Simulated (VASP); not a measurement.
# A VASP study of CoCuAs2 (PBE + U): structure first, properties next, part 7 of 11

What structure does CoCuAs2 take at this level, and what are its properties? The cell is invented: it takes the structure of a Materials Project entry for CoNiAs2 (space group 164 there), with some of its atoms replaced by other elements, volume scaled by an estimate. It may not be a known or stable phase.

VASP 6.6.1, plane waves and PAW; the level of theory is named at each step.

Still holding for the runs below: The cell holds one magnetic atom, so no antiferromagnetic order fits into it.

So far, moment of the cell, from the last line of the log (μB): step 2 (rough relaxation of the start cell) -1.30; step 3 (full relaxation (PBE + U)) -1.00; step 4 (second relaxation) -0.998; step 5 (single point with fields (PBE + U)) -0.952; step 7 (density of states (PBE + U)) -1.11.

### 8. Vibrations at Γ (PBE + U)

Level of this step: PBE, DFT+U (Co d 4.5 eV, Cu d 5 eV), spin-polarised from a ferromagnetic start; plane waves and PAW (As, Cu, Co); invented cell (VASP).

Zone-centre modes test whether the atoms sit at a minimum within this cell. IBRION = 6 takes the force constants from differences of forces between displaced cells, so the forces must be tight.

INCAR reads:

```
SYSTEM = CoCuAs2
PREC = Accurate
ENCUT = 400
EDIFF = 1E-08
NELM = 100
ISMEAR = 1
SIGMA = 0.2
LREAL = .FALSE.
ALGO = Normal
GGA = PE
NBANDS = 23
ISPIN = 2
MAGMOM = 0.086 0.086 0.004 -1.281
LDAU = .TRUE.
LDAUTYPE = 2
LDAUL = -1 2 2
LDAUU = 0 5 4.5
LDAUJ = 0 0 0
LDAUPRINT = 1
LASPH = .TRUE.
LMAXMIX = 4
LORBIT = 11
LWAVE = .FALSE.
LCHARG = .FALSE.
KPAR = 2
IBRION = 6
NFREE = 2
POTIM = 0.015
ISIF = 2
NSW = 1
```

POSCAR reads:

```
CoCuAs2
1.0
    3.7784642109      0.0000000000      0.0000000000
   -1.8892321054      3.2722461159      0.0000000000
    0.0000000000      0.0000000000      5.0028693376
As Cu Co
2 1 1
Direct
    0.6666666700      0.3333333300      0.2864389183
    0.3333333300      0.6666666700      0.7135610817
    0.0000000000      0.0000000000      0.0000000000
    0.0000000000      0.0000000000      0.5000000000
```

KPOINTS reads:

```
Automatic mesh
0
Gamma
12 12 8
0 0 0
```

PAW data sets: As, Cu and Co (PBE family, release 64).

Started as:

```sh
$ mpirun -np 2 vasp_std
```

The program printed:

```text
[... set-up lines as in an earlier step ...]
 entering main loop
       N       E                     dE             d eps       ncg     rms          rms(c)
DAV:   1     0.178107360075E+03    0.17811E+03   -0.11179E+04 12204   0.126E+03
DAV:   2    -0.397537514955E+01   -0.18208E+03   -0.17176E+03 12255   0.273E+02
DAV:   3    -0.153894454703E+02   -0.11414E+02   -0.11028E+02 15276   0.863E+01
DAV:   4    -0.156832703465E+02   -0.29382E+00   -0.29326E+00 13285   0.132E+01
DAV:   5    -0.156929854484E+02   -0.97151E-02   -0.97131E-02 17504   0.263E+00    0.106E+01
DAV:   6    -0.165365148423E+02   -0.84353E+00   -0.12526E+01 13775   0.807E+01    0.116E+01
DAV:   7    -0.152242619686E+02    0.13123E+01   -0.82080E+00 14667   0.570E+01    0.597E+00
DAV:   8    -0.150337351439E+02    0.19053E+00   -0.17382E+00 14847   0.375E+01    0.223E+00
DAV:   9    -0.150865110233E+02   -0.52776E-01   -0.38804E-01 20902   0.121E+01    0.151E+00
DAV:  10    -0.151048813315E+02   -0.18370E-01   -0.48496E-02 18696   0.323E+00    0.105E+00
DAV:  11    -0.151263934423E+02   -0.21512E-01   -0.46132E-02 21389   0.327E+00    0.755E-01
DAV:  12    -0.151426629352E+02   -0.16269E-01   -0.74276E-02 21233   0.472E+00    0.507E-01
DAV:  13    -0.151448935955E+02   -0.22307E-02   -0.13714E-02 20230   0.134E+00    0.391E-01
DAV:  14    -0.151450081149E+02   -0.11452E-03   -0.52268E-03 20033   0.165E+00    0.189E-01
DAV:  15    -0.151449926066E+02    0.15508E-04   -0.17063E-03 20659   0.630E-01    0.579E-02
DAV:  16    -0.151450355977E+02   -0.42991E-04   -0.20656E-04 15041   0.137E-01    0.301E-02
DAV:  17    -0.151450722765E+02   -0.36679E-04   -0.10503E-04 22633   0.988E-02    0.169E-02
DAV:  18    -0.151450945883E+02   -0.22312E-04   -0.38980E-05 20281   0.436E-02    0.177E-02
DAV:  19    -0.151450439111E+02    0.50677E-04   -0.18788E-04 19173   0.115E-01    0.144E-02
DAV:  20    -0.151449986457E+02    0.45265E-04   -0.27487E-04 20179   0.145E-01    0.123E-02
DAV:  21    -0.151449483605E+02    0.50285E-04   -0.84876E-04 20661   0.206E-01    0.826E-03
DAV:  22    -0.151449469195E+02    0.14411E-05   -0.24060E-04 21297   0.123E-01    0.478E-03
DAV:  23    -0.151449501551E+02   -0.32356E-05   -0.14485E-05 19240   0.282E-02    0.202E-03
DAV:  24    -0.151449510200E+02   -0.86491E-06   -0.98533E-07 17101   0.110E-02    0.793E-04
DAV:  25    -0.151449511123E+02   -0.92372E-07   -0.58619E-07 15335   0.586E-03    0.277E-04
DAV:  26    -0.151449510482E+02    0.64133E-07   -0.84706E-08 10957   0.328E-03    0.159E-04
DAV:  27    -0.151449510293E+02    0.18857E-07   -0.93584E-08  8692   0.207E-03    0.915E-05
DAV:  28    -0.151449510470E+02   -0.17619E-07   -0.93623E-09  7314   0.725E-04    0.420E-05
DAV:  29    -0.151449510550E+02   -0.80067E-08   -0.10988E-09  6264   0.370E-04
   1 F= -.15144951E+02 E0= -.15145619E+02  d E =0.200395E-02  mag=    -1.0364
 Found     6 degrees of freedom:
 Finite differences POTIM= 0.01500 DOF=   6
 bond charge predicted
       N       E                     dE             d eps       ncg     rms          rms(c)
DAV:   1    -0.151439895033E+02    0.96154E-03   -0.81357E-02 53829   0.143E+00    0.793E-02
DAV:   2    -0.151444179689E+02   -0.42847E-03   -0.38029E-03 68307   0.483E-01    0.406E-02
DAV:   3    -0.151444829415E+02   -0.64973E-04   -0.26976E-04 77015   0.165E-01    0.292E-02
DAV:   4    -0.151445408722E+02   -0.57931E-04   -0.17530E-04 87571   0.187E-01    0.327E-02
DAV:   5    -0.151445878803E+02   -0.47008E-04   -0.15038E-04 82614   0.160E-01    0.223E-02
DAV:   6    -0.151446458180E+02   -0.57938E-04   -0.14321E-04 91417   0.887E-02    0.228E-02
DAV:   7    -0.151446718710E+02   -0.26053E-04   -0.29414E-05 90411   0.363E-02    0.235E-02
DAV:   8    -0.151445438086E+02    0.12806E-03   -0.90962E-04 89595   0.224E-01    0.182E-02
DAV:   9    -0.151444874572E+02    0.56351E-04   -0.72468E-04 94044   0.197E-01    0.123E-02
DAV:  10    -0.151444950994E+02   -0.76423E-05   -0.13969E-04 86830   0.868E-02    0.997E-03
DAV:  11    -0.151445057249E+02   -0.10626E-04   -0.46514E-04 86864   0.166E-01    0.747E-03
DAV:  12    -0.151445198620E+02   -0.14137E-04   -0.93690E-05 91879   0.739E-02    0.661E-03
DAV:  13    -0.151445254235E+02   -0.55615E-05   -0.16914E-05 87634   0.299E-02    0.657E-03
DAV:  14    -0.151445252987E+02    0.12482E-06   -0.30901E-07 58106   0.430E-03    0.653E-03
DAV:  15    -0.151445253204E+02   -0.21756E-07   -0.12369E-07 51886   0.363E-03    0.663E-03
DAV:  16    -0.151445257564E+02   -0.43595E-06   -0.22843E-07 46175   0.397E-03    0.658E-03
DAV:  17    -0.151445274440E+02   -0.16876E-05   -0.23966E-06 79420   0.111E-02    0.668E-03
DAV:  18    -0.151445208755E+02    0.65685E-05   -0.79373E-05 81495   0.678E-02    0.613E-03
DAV:  19    -0.151445217521E+02   -0.87658E-06   -0.11407E-04 93531   0.819E-02    0.362E-03
DAV:  20    -0.151445243328E+02   -0.25807E-05   -0.35395E-05 87170   0.425E-02    0.338E-03
DAV:  21    -0.151445242733E+02    0.59512E-07   -0.67272E-06 87873   0.188E-02    0.296E-03
DAV:  22    -0.151445246959E+02   -0.42268E-06   -0.24727E-06 93357   0.119E-02    0.275E-03
DAV:  23    -0.151445246347E+02    0.61218E-07   -0.62970E-08 52639   0.208E-03    0.275E-03
DAV:  24    -0.151445238775E+02    0.75724E-06   -0.40863E-06 84196   0.150E-02    0.321E-03
DAV:  25    -0.151445234788E+02    0.39872E-06   -0.76754E-06 91275   0.205E-02    0.307E-03
DAV:  26    -0.151445235311E+02   -0.52317E-07   -0.81557E-06 90828   0.220E-02    0.205E-03
DAV:  27    -0.151445236686E+02   -0.13754E-06   -0.32307E-06 88308   0.131E-02    0.561E-04
DAV:  28    -0.151445237067E+02   -0.38138E-07   -0.21280E-07 67002   0.323E-03    0.212E-04
DAV:  29    -0.151445237139E+02   -0.71445E-08   -0.70304E-08 31183   0.231E-03
   2 F= -.15144524E+02 E0= -.15145168E+02  d E =0.193419E-02  mag=    -1.0402
[... from here on, the cycles between the ionic steps are left out ...]
   3 F= -.15144524E+02 E0= -.15145169E+02  d E =0.193434E-02  mag=    -1.0402
   4 F= -.15143834E+02 E0= -.15144578E+02  d E =0.223043E-02  mag=    -1.0186
   5 F= -.15145302E+02 E0= -.15145862E+02  d E =0.167965E-02  mag=    -1.0556
   6 F= -.15144718E+02 E0= -.15145386E+02  d E =0.200467E-02  mag=    -1.0364
   7 F= -.15144718E+02 E0= -.15145387E+02  d E =0.200548E-02  mag=    -1.0364
   8 F= -.15144099E+02 E0= -.15144767E+02  d E =0.200534E-02  mag=    -1.0367
   9 F= -.15144099E+02 E0= -.15144770E+02  d E =0.201133E-02  mag=    -1.0369
  10 F= -.15144029E+02 E0= -.15144696E+02  d E =0.200202E-02  mag=    -1.0362
  11 F= -.15144029E+02 E0= -.15144696E+02  d E =0.200057E-02  mag=    -1.0361
  12 F= -.15144014E+02 E0= -.15144683E+02  d E =0.200721E-02  mag=    -1.0369
 Finite differences progress:
  Degree of freedom:   6/  6
  Displacement:        1/  2
  Total:              11/ 12
 bond charge predicted
       N       E                     dE             d eps       ncg     rms          rms(c)
DAV:   1    -0.151330903143E+02    0.10924E-01   -0.37083E+00 12080   0.102E+01    0.640E-01
DAV:   2    -0.151434255742E+02   -0.10335E-01   -0.62617E-02 17544   0.233E+00    0.370E-01
DAV:   3    -0.151442608237E+02   -0.83525E-03   -0.38624E-03 17707   0.123E+00    0.216E-01
DAV:   4    -0.151440324478E+02    0.22838E-03   -0.15498E-03 16782   0.111E+00    0.126E-01
DAV:   5    -0.151440135389E+02    0.18909E-04   -0.42860E-04 19774   0.614E-01    0.428E-02
DAV:   6    -0.151440153880E+02   -0.18491E-05   -0.11477E-04 18389   0.340E-01    0.122E-02
DAV:   7    -0.151440144086E+02    0.97943E-06   -0.13210E-05 18165   0.851E-02    0.546E-03
DAV:   8    -0.151440142232E+02    0.18542E-06   -0.11573E-06 15797   0.101E-02    0.264E-03
DAV:   9    -0.151440142932E+02   -0.69995E-07   -0.23200E-07 17033   0.521E-03    0.789E-04
DAV:  10    -0.151440143032E+02   -0.10013E-07   -0.18244E-08  9447   0.194E-03    0.488E-04
DAV:  11    -0.151440143212E+02   -0.17995E-07   -0.20522E-08  7441   0.158E-03    0.318E-04
DAV:  12    -0.151440143371E+02   -0.15879E-07   -0.26771E-08  7621   0.134E-03    0.278E-04
DAV:  13    -0.151440143333E+02    0.37367E-08   -0.73132E-09  6801   0.734E-04
  13 F= -.15144014E+02 E0= -.15144684E+02  d E =0.200972E-02  mag=    -1.0370
 Finite differences progress:
  Degree of freedom:   6/  6
  Displacement:        2/  2
  Total:              12/ 12
```

The job ended after 42 min (2 MPI ranks of Intel Xeon 6975P-C (Granite Rapids), shared host; peak memory 2.9 GiB; 81 min of CPU time).

Parts of OUTCAR (step 8):

```text
   k-points           NKPTS =    131   k-points in BZ     NKDIM =    131   number of bands    NBANDS=     23

   NELECT =      30.0000    total number of electrons

atom =   3  type =  2  l = 2

 onsite density matrix

spin component  1

  0.9344  0.0000 -0.0000 -0.0096 -0.0000
  0.0000  0.9481 -0.0000  0.0000 -0.0096
 -0.0000 -0.0000  0.9105  0.0000  0.0000
 -0.0096  0.0000  0.0000  0.9481 -0.0000
 -0.0000 -0.0096  0.0000 -0.0000  0.9344

spin component  2

  0.9393  0.0000 -0.0000 -0.0103 -0.0000
  0.0000  0.9369 -0.0000  0.0000 -0.0103
 -0.0000 -0.0000  0.9420  0.0000  0.0000
 -0.0103  0.0000  0.0000  0.9369 -0.0000
 -0.0000 -0.0103  0.0000 -0.0000  0.9393

 occupancies and eigenvectors

  o =  0.9105  v =  0.0000 -0.0000  1.0000  0.0000 -0.0000  0.0000  0.0000  0.0000  0.0000  0.0000      0.0000  0.0000  0.0000  0.0000  0.0000  0.0000  0.0000  0.0000  0.0000  0.0000
  o =  0.9278  v =  0.0000  0.0000  0.0000  0.0000  0.0000  0.6647 -0.0002  0.0000  0.7471 -0.0001      0.0000  0.0000  0.0000  0.0000  0.0000  0.0000  0.0000  0.0000  0.0000  0.0000
  o =  0.9278  v =  0.0000  0.0000  0.0000  0.0000  0.0000 -0.0001 -0.7471  0.0000 -0.0002 -0.6647      0.0000  0.0000  0.0000  0.0000  0.0000  0.0000  0.0000  0.0000  0.0000  0.0000
  o =  0.9294  v = -0.8886  0.0001  0.0000 -0.4587  0.0002  0.0000  0.0000  0.0000  0.0000  0.0000      0.0000  0.0000  0.0000  0.0000  0.0000  0.0000  0.0000  0.0000  0.0000  0.0000
  o =  0.9294  v =  0.0002  0.4587  0.0000  0.0001  0.8886  0.0000  0.0000  0.0000  0.0000  0.0000      0.0000  0.0000  0.0000  0.0000  0.0000  0.0000  0.0000  0.0000  0.0000  0.0000
  o =  0.9420  v =  0.0000  0.0000  0.0000  0.0000  0.0000  0.0000  0.0000  1.0000 -0.0000 -0.0000      0.0000  0.0000  0.0000  0.0000  0.0000  0.0000  0.0000  0.0000  0.0000  0.0000
  o =  0.9485  v =  0.0000  0.0000  0.0000  0.0000  0.0000  0.7471  0.0001 -0.0000 -0.6647 -0.0002      0.0000  0.0000  0.0000  0.0000  0.0000  0.0000  0.0000  0.0000  0.0000  0.0000
  o =  0.9485  v =  0.0000  0.0000  0.0000  0.0000  0.0000  0.0002 -0.6647  0.0000 -0.0001  0.7471      0.0000  0.0000  0.0000  0.0000  0.0000  0.0000  0.0000  0.0000  0.0000  0.0000
  o =  0.9531  v =  0.4587  0.0002 -0.0000 -0.8886 -0.0001  0.0000  0.0000  0.0000  0.0000  0.0000      0.0000  0.0000  0.0000  0.0000  0.0000  0.0000  0.0000  0.0000  0.0000  0.0000
  o =  0.9531  v =  0.0001 -0.8886  0.0000 -0.0002  0.4587  0.0000  0.0000  0.0000  0.0000  0.0000      0.0000  0.0000  0.0000  0.0000  0.0000  0.0000  0.0000  0.0000  0.0000  0.0000

atom =   4  type =  3  l = 2

 onsite density matrix

spin component  1

  0.6871 -0.0000 -0.0000  0.2595 -0.0000
 -0.0000  0.5955  0.0000  0.0000  0.2595
 -0.0000  0.0000  0.5526 -0.0000  0.0000
  0.2595  0.0000 -0.0000  0.5955  0.0000
 -0.0000  0.2595  0.0000  0.0000  0.6871

spin component  2

  0.8758 -0.0000 -0.0000  0.0407 -0.0000
 -0.0000  0.8873  0.0000  0.0000  0.0407
 -0.0000  0.0000  0.9133 -0.0000  0.0000
  0.0407  0.0000 -0.0000  0.8873  0.0000
 -0.0000  0.0407  0.0000  0.0000  0.8758

 occupancies and eigenvectors

  o =  0.3778  v =  0.6427  0.0002  0.0000 -0.7661 -0.0001  0.0000  0.0000  0.0000  0.0000  0.0000      0.0000  0.0000  0.0000  0.0000  0.0000  0.0000  0.0000  0.0000  0.0000  0.0000
  o =  0.3778  v =  0.0001 -0.7661 -0.0000 -0.0002  0.6427  0.0000  0.0000  0.0000  0.0000  0.0000      0.0000  0.0000  0.0000  0.0000  0.0000  0.0000  0.0000  0.0000  0.0000  0.0000
  o =  0.5526  v =  0.0000 -0.0000  1.0000  0.0000 -0.0000  0.0000  0.0000  0.0000  0.0000  0.0000      0.0000  0.0000  0.0000  0.0000  0.0000  0.0000  0.0000  0.0000  0.0000  0.0000
  o =  0.8405  v =  0.0000  0.0000  0.0000  0.0000  0.0000  0.7551  0.0001  0.0000 -0.6557 -0.0002      0.0000  0.0000  0.0000  0.0000  0.0000  0.0000  0.0000  0.0000  0.0000  0.0000
  o =  0.8405  v =  0.0000  0.0000  0.0000  0.0000  0.0000  0.0002 -0.6557 -0.0000 -0.0001  0.7551      0.0000  0.0000  0.0000  0.0000  0.0000  0.0000  0.0000  0.0000  0.0000  0.0000
[...]
0.000000  0.000000  2.501435     0.000000    0.000000   -0.000000

   5 f  =    3.772544 THz    23.703592 2PiTHz  125.838517 cm-1    15.601981 meV
             X         Y         Z           dx          dy          dz
      1.889232  1.090749  1.433016     0.000000    0.000000    0.472735
     -0.000000  2.181497  3.569853     0.000000    0.000000    0.472735
      0.000000  0.000000  0.000000    -0.000000   -0.000000   -0.574370
      0.000000  0.000000  2.501435     0.000000    0.000000   -0.472380

   6 f  =    2.925470 THz    18.381272 2PiTHz   97.583186 cm-1    12.098768 meV
             X         Y         Z           dx          dy          dz
      1.889232  1.090749  1.433016    -0.000043   -0.208748    0.000000
     -0.000000  2.181497  3.569853    -0.000043   -0.208748    0.000000
      0.000000  0.000000  0.000000     0.000177    0.862191   -0.000000
      0.000000  0.000000  2.501435    -0.000084   -0.411675    0.000000

   7 f  =    2.925470 THz    18.381271 2PiTHz   97.583183 cm-1    12.098767 meV
             X         Y         Z           dx          dy          dz
      1.889232  1.090749  1.433016    -0.208748    0.000043    0.000000
     -0.000000  2.181497  3.569853    -0.208748    0.000043   -0.000000
      0.000000  0.000000  0.000000     0.862191   -0.000177   -0.000000
      0.000000  0.000000  2.501435    -0.411675    0.000084   -0.000000

   8 f  =    2.283647 THz    14.348574 2PiTHz   76.174250 cm-1     9.444399 meV
             X         Y         Z           dx          dy          dz
      1.889232  1.090749  1.433016     0.000145    0.707107    0.000000
     -0.000000  2.181497  3.569853    -0.000145   -0.707107   -0.000000
      0.000000  0.000000  0.000000    -0.000000   -0.000000    0.000000
      0.000000  0.000000  2.501435     0.000000    0.000000    0.000000

   9 f  =    2.283646 THz    14.348574 2PiTHz   76.174247 cm-1     9.444399 meV
             X         Y         Z           dx          dy          dz
      1.889232  1.090749  1.433016     0.707107   -0.000145    0.000000
     -0.000000  2.181497  3.569853    -0.707107    0.000145   -0.000000
      0.000000  0.000000  0.000000     0.000000    0.000000   -0.000000
      0.000000  0.000000  2.501435    -0.000000   -0.000000   -0.000000

  10 f/i=    0.004965 THz     0.031197 2PiTHz    0.165617 cm-1     0.020534 meV
             X         Y         Z           dx          dy          dz
      1.889232  1.090749  1.433016    -0.000000    0.000000   -0.525133
     -0.000000  2.181497  3.569853    -0.000000    0.000000   -0.525133
      0.000000  0.000000  0.000000    -0.000000    0.000000   -0.482414
      0.000000  0.000000  2.501435    -0.000000    0.000000   -0.464486

  11 f/i=    0.017570 THz     0.110397 2PiTHz    0.586081 cm-1     0.072665 meV
             X         Y         Z           dx          dy          dz
      1.889232  1.090749  1.433016     0.525723   -0.000192   -0.000000
     -0.000000  2.181497  3.569853     0.525723   -0.000192   -0.000000
      0.000000  0.000000  0.000000     0.477923   -0.000174   -0.000000
      0.000000  0.000000  2.501435     0.467783   -0.000170   -0.000000

  12 f/i=    0.017570 THz     0.110397 2PiTHz    0.586081 cm-1     0.072665 meV
             X         Y         Z           dx          dy          dz
      1.889232  1.090749  1.433016    -0.000192   -0.525723   -0.000000
     -0.000000  2.181497  3.569853    -0.000192   -0.525723   -0.000000
      0.000000  0.000000  0.000000    -0.000174   -0.477923   -0.000000
      0.000000  0.000000  2.501435    -0.000170   -0.467783   -0.000000

 ELASTIC MODULI CONTR FROM IONIC RELAXATION (kBar)
 Direction    XX          YY          ZZ          XY          YZ          ZX
 --------------------------------------------------------------------------------
 XX         -56.7699    -29.4749     -0.5172     -0.0000    -89.3250     -0.0000
 YY         -29.4749    -56.7699     -0.5172     -0.0000     89.3250      0.0000
 ZZ          -0.5172     -0.5172     -0.0062     -0.0000      0.0000      0.0000
 XY          -0.0000     -0.0000     -0.0000    -13.6475      0.0000    -89.3322
 YZ         -89.3250     89.3250      0.0000      0.0000   -584.6455     -0.0000
 ZX          -0.0000      0.0000      0.0000    -89.3322     -0.0000   -584.7399
 --------------------------------------------------------------------------------

 magnetization (x)
# of ion       s       p       d       tot
------------------------------------------
    1       -0.008   0.087   0.001   0.080
    2       -0.008   0.087   0.001   0.080
    3        0.002   0.021  -0.019   0.004
    4       -0.007  -0.014  -1.322  -1.343
--------------------------------------------------
tot         -0.020   0.180  -1.339  -1.178

[... 6 parts as in an earlier step ...]

[... 15 further parts left out ...]
[key lines of the parts left out:]
E-fermi :   6.8088
```

CONTCAR:

```
CoCuAs2
   1.00000000000000
     3.7784642109000002    0.0000000000000000    0.0000000000000000
    -1.8892321054000001    3.2722461158999998    0.0000000000000000
     0.0000000000000000    0.0000000000000000    5.0028693376000000
  As              Cu              Co
     2     1     1
Direct
     0.6666666699999979    0.3333333300000021    0.2864389183000000
     0.3333333300000021    0.6666666699999979    0.7135610817000000
     0.0000000000000000    0.0000000000000000    0.0000000000000000
     0.0000000000000000    0.0000000000000000    0.4970017206151548
```

The last energy, forces, stress and levels in OUTCAR belong to the last displaced cell, not to the cell of POSCAR. A U on the itinerant d states of such a compound is hard to justify; it moves the bands at the Fermi level.

This step gave:

- bands: 23
- irreducible k-points: 131
- pressure of the cell: 0.08370 GPa
- largest force of the cell: 0.04859 eV/Å

The modes at Γ (shares of kinetic energy by element, %):

```tsv
mode	frequency (cm⁻¹)	symmetry	As %	Cu %	Co %
1	-0.6	acoustic	55	23	22
2	-0.6	acoustic	55	23	22
3	-0.2	acoustic	55	23	22
4	76.2	Eg	100	0	0
5	76.2	Eg	100	0	0
6	97.6	Eu	9	74	17
7	97.6	Eu	9	74	17
8	125.8	A2u	45	33	22
9	132.4	A1g	100	0	0
10	243.5	Eu	36	3	61
11	243.5	Eu	36	3	61
12	249.4	A2u	0	44	56
```

Displacements in mode 5 (76.2 cm⁻¹), the largest set to 1:
```
As1  0.00  1.00  0.00
As2  0.00 -1.00  0.00
Cu3  0.00  0.00  0.00
Co4  0.00  0.00  0.00
```

Displacements in mode 9 (132.4 cm⁻¹), the largest set to 1:
```
As1  0.00  0.00 -1.00
As2  0.00  0.00  1.00
Cu3  0.00  0.00  0.00
Co4  0.00  0.00  0.00
```

The three acoustic modes lie within 0.6 cm⁻¹ of zero, and all others are real. By the characters of their eigenvectors the optical modes sort into (cm⁻¹) Raman active: Eg 76, A1g 132; infrared active: Eu 98, A2u 126, Eu 243, A2u 249. With a centre of inversion no mode is active in both.

(Part 7 of 11 ends here.)

[Lines on the potential files, build, host, timing and source positions are cut from VASP's logs without a mark.]

[Logs are printed without paths, hosts, clocks, repeated set-up lines and the standing remarks that a program may print on its own settings, such as how far it seeks lower states.]

[Hosts, paths, dates, database ids (printed as entryN), source tags and the programs' standing remarks are cut or masked in the printed files.]

[A measured line is paired with the nearest computed mode of its activity, which favours agreement.]

[In band tables of VASP the shares of atoms and orbitals are scaled to a sum of 1 inside the atoms' spheres.]
